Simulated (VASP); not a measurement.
**BAsO4 (strained measured structure), PBE single-point calculation: the unnamed code's output and VASP's**

```xyz
6
Lattice="-2.2426 2.2426 3.4492 2.2426 -2.2426 3.4492 2.2426 2.2426 -3.4492" Properties=species:S:1:pos:R:3 pbc="T T T"
B     0.0000    2.2426    1.7246
As    0.0000    0.0000    0.0000
O     0.6989    1.2324    0.9164
O    -1.0102    1.5437    2.5328
O     1.5437    1.0102    4.3656
O     3.2528    0.6989   -0.9164
```

The unnamed code printed

```
SCF 1 converged in 6 iterations: F = -7281.876781 eV  dr2 = 1.28e-8
  greatest PAW one-centre occupation: 1.000 electrons in one spin orbital (limit 2), on the As atom at site 1 (counted from 0), in its partial waves of l = 2
NSCF: frozen V_eff on 9 k-points
SCF converged after 6 iterations
Free energy (F): -7281.876781 eV
Harris-Foulkes:  -7281.876781 eV  (|F-HF|=1.41e-8)
Internal energy: -7281.876781 eV  (E = F + TS)
E sigma→0 (E₀):  -7281.876781 eV
Fermi energy:    5.949701 eV
--- Per-component energies (eV) ---
  E_band       = -430.940505
  E_kinetic    = 857.538685
  E_local      = -4133.386636  (includes V_loc(G=0)·N_el)
  E_nonlocal   = -459.768442
  E_hartree    = 1861.566389
  E_xc         = -403.738824
  E_vxc        = -490.825017  (∫ρ·V_xc dr)
  E_paw        = -2555.496785  (= ΣΔE_a)
  E_vpaw       = 72.357859  (= ΣTr[D̂ρ^β])
  E_aug_tail   = 0.010043  (compensation charges beyond the density's cutoff)
  E_ewald      = -2448.601212
  E_smearing   = -0.000000  (= −TS)
  E_closure    = 0.000000  (closes the sum)
  Σ components = -7281.876781   (vs F -7281.876781, Δ=0.00e0)
--- Forces (eV/Å), atoms counted from 1 ---
  atom   1  B     -0.00000000     0.00000000     0.00000000
  atom   2  As     0.00000000    -0.00000000     0.00000000
  atom   3  O      0.39473595     0.34090180     0.24630990
  atom   4  O      0.34090180    -0.39473595    -0.24630990
  atom   5  O     -0.39473595    -0.34090180     0.24630990
  atom   6  O     -0.34090180     0.39473595    -0.24630990
  max |Σ_I F_I| component: 5.55e-17 eV/Å
--- Stress (GPa, compression-positive) ---
        6.209047       0.000029       0.000000
       -0.000029       6.209047      -0.000000
        0.000000      -0.000000       4.528269
  P = ⅓ Tr σ = 5.6488 GPa (56.488 kbar)
--- Band table (eV; the first three rows and the last of 78) ---
  k-point 0: bands = ["-32.0657", "-32.0464", "-32.0464", "-31.9535", "-31.9422", "-16.9356", "-13.7825", "-13.7825", "-13.4978", "-7.1500", "-2.9464", "-2.9464", "-2.0802", "0.4651", "1.2253", "1.8178", "2.7927", "2.7927", "2.9900", "3.0381", "3.0381", "8.3406", "11.3799", "13.2732", "13.2732", "13.9463"]
  k-point 1: bands = ["-32.0656", "-32.0465", "-32.0464", "-31.9534", "-31.9422", "-16.8420", "-13.9476", "-13.7950", "-13.5281", "-6.9736", "-3.1286", "-2.8135", "-1.9448", "0.3686", "1.3304", "1.8855", "2.5248", "2.7493", "2.8085", "3.0787", "3.1389", "8.6313", "11.5538", "12.8805", "13.2645", "14.3162"]
  k-point 2: bands = ["-32.0656", "-32.0467", "-32.0462", "-31.9533", "-31.9421", "-16.5710", "-14.3720", "-13.8196", "-13.6126", "-6.5161", "-3.5141", "-2.4602", "-1.7140", "0.1655", "1.3616", "1.9280", "2.0752", "2.6721", "2.6959", "3.1871", "3.2524", "9.1436", "11.9220", "12.4290", "13.2862", "14.8602"]
  k-point 77: bands = ["-32.0658", "-32.0459", "-32.0459", "-31.9536", "-31.9422", "-15.7835", "-15.3051", "-13.8873", "-13.8873", "-5.1479", "-3.5433", "-1.9781", "-1.9781", "0.9852", "1.0799", "1.5103", "1.5332", "1.5332", "1.8280", "3.5107", "3.5107", "10.0169", "11.9582", "11.9582", "12.0280", "15.4124"]
```

The two codes use different PAW datasets and cutoffs. VASP's cell holds 32 valence electrons and the unnamed code's 42. The unnamed code's stress includes a Pulay correction; VASP's doesn't.

Task: What does VASP give for the same cell and level of theory?

Result: gap between bands v and c 4.79 eV; least direct gap 5.26 eV; pressure 7.7 GPa; largest force 0.91 eV/Å.

From OUTCAR

```
k-points           NKPTS =     78   k-points in BZ     NKDIM =     78   number of bands    NBANDS=     25

   NELECT =      32.0000    total number of electrons

   dimension x,y,z NGX =    36 NGY =   36 NGZ =   36
   dimension x,y,z NGXF=    72 NGYF=   72 NGZF=   72

  energy-cutoff  :      520.00
  volume of cell :       69.39
      direct lattice vectors                 reciprocal lattice vectors
    -2.242570992  2.242570992  3.449214777     0.000000000  0.222958382  0.144960529
     2.242570992 -2.242570992  3.449214777     0.222958382  0.000000000  0.144960529
     2.242570992  2.242570992 -3.449214777     0.222958382  0.222958382  0.000000000

 k-points in reciprocal lattice and weights: KPOINTS created by Atomic Simulation Env
   0.00000000  0.00000000  0.00000000       0.002
   0.12500000  0.00000000 -0.00000000       0.016
   0.25000000  0.00000000 -0.00000000       0.016
   0.37500000  0.00000000 -0.00000000       0.016
   0.50000000  0.00000000 -0.00000000       0.008
   0.12500000  0.12500000 -0.00000000       0.016
   0.25000000  0.12500000 -0.00000000       0.016
  -0.12500000 -0.25000000  0.00000000       0.016
   ...

 E-fermi :   0.6674

 k-point     1 :       0.0000    0.0000    0.0000
  band No.  band energies     occupation
      1     -20.2549      2.00000
      2     -17.1377      2.00000
      3     -17.1377      2.00000
      4     -16.8604      2.00000
      5     -10.4445      2.00000
      6      -6.2505      2.00000
      7      -6.2505      2.00000
      8      -5.3890      2.00000
      9      -2.8148      2.00000
     10      -2.0400      2.00000
     11      -1.4820      2.00000
     12      -0.5054      2.00000
     13      -0.5054      2.00000
     14      -0.3117      2.00000
     15      -0.2488      2.00000
     16      -0.2488      2.00000
     17       5.0089      0.00000
     18       8.0424      0.00000
     19       9.9394      0.00000
     20       9.9394      0.00000
     21      10.6575      0.00000
     22      13.8758      0.00000
     23      14.0395      0.00000
     24      14.0395      0.00000
     25      14.6667      0.00000

 k-point     2 :       0.1250    0.0000   -0.0000
  band No.  band energies     occupation
      1     -20.1864      2.00000
      2     -17.2375      2.00000
      3     -17.1479      2.00000
      4     -16.9105      2.00000
      5     -10.2978      2.00000
      6      -6.2651      2.00000
      7      -6.2148      2.00000
      8      -5.3478      2.00000
      9      -2.8403      2.00000
     10      -1.9689      2.00000
     11      -1.4781      2.00000
     12      -0.7611      2.00000
     13      -0.5516      2.00000
     14      -0.4016      2.00000
     15      -0.2339      2.00000
     16      -0.1603      2.00000
     17       5.2307      0.00000
     18       8.1662      0.00000
     19       9.6818      0.00000
     20       9.8576      0.00000
     21      10.8735      0.00000
     22      13.6307      0.00000
     23      14.0094      0.00000
     24      14.1444      0.00000
     25      14.9968      0.00000

 k-point     3 :       0.2500    0.0000   -0.0000
  band No.  band energies     occupation
      1     -19.9961      2.00000
      2     -17.5551      2.00000
      3     -17.1689      2.00000
      4     -16.9726      2.00000
      5      -9.9390      2.00000
      6      -6.3369      2.00000
      7      -6.0788      2.00000
      8      -5.2528      2.00000
      9      -2.8607      2.00000
     10      -1.9787      2.00000
     11      -1.4855      2.00000
     12      -1.2334      2.00000
     13      -0.6898      2.00000
     14      -0.4666      2.00000
     15      -0.2143      2.00000
     16       0.0155      2.00000
     17       5.6594      0.00000
     18       8.4503      0.00000
     19       9.3249      0.00000
     20       9.7217      0.00000
     21      11.2135      0.00000
     22      13.2019      0.00000
     23      14.0074      0.00000
     24      14.2390      0.00000
     25      15.2284      0.00000

 k-point     4 :       0.3750    0.0000   -0.0000
  band No.  band energies     occupation
      1     -19.7462      2.00000
      2     -17.9460      2.00000
      3     -17.1852      2.00000
      4     -17.0130      2.00000
      5      -9.5661      2.00000
      6      -6.4243      2.00000
      7      -5.8670      2.00000
      8      -5.2136      2.00000
      9      -2.8460      2.00000
     10      -2.3384      2.00000
     11      -1.6016      2.00000
     12      -1.2494      2.00000
     13      -0.8327      2.00000
     14      -0.5543      2.00000
     15      -0.1232      2.00000
     16       0.1620      2.00000
     17       5.9568      0.00000
     18       8.7083      0.00000
     19       9.1685      0.00000
     20       9.6595      0.00000
     21      11.5318      0.00000
     22      12.8063      0.00000
     23      13.8544      0.00000
     24      14.1691      0.00000
     25      15.2527      0.00000

 ...

  Total        3.6072121      3.6072121      2.7678561     -0.0000004      0.0000000     -0.0000000
  in kB       83.2932159     83.2932159     63.9118615     -0.0000096      0.0000000     -0.0000000
  external PRESSURE =      76.8327645 kB  Pullay stress =       0.0000000 kB

 POSITION                                       TOTAL-FORCE (eV/Angst)
 -----------------------------------------------------------------------------------
      0.00000      2.24257      1.72461        -0.000000      0.000000     -0.000000
      0.00000      0.00000      0.00000        -0.000000      0.000000     -0.000000
      0.69889      1.23236      0.91638         0.544227      0.587286      0.427395
     -1.01021      1.54368      2.53283         0.587286     -0.544227     -0.427395
      1.54368      1.01021      4.36560        -0.544227     -0.587286      0.427395
      3.25278      0.69889     -0.91638        -0.587286      0.544227     -0.427395
 -----------------------------------------------------------------------------------
    total drift:                               -0.000002     -0.000002     -0.000002

  FREE ENERGIE OF THE ION-ELECTRON SYSTEM (eV)
  ---------------------------------------------------
  free  energy   TOTEN  =       -41.1110510994 eV

  energy  without entropy=      -41.1110510994  energy(sigma->0) =      -41.11105110
```

The PBE single point behind this (6 atoms in its input) took 1.8 min on one MPI rank of Intel Xeon Platinum 8488C. Command: `mpirun -np 1 vasp_std`. The host was shared with other jobs.
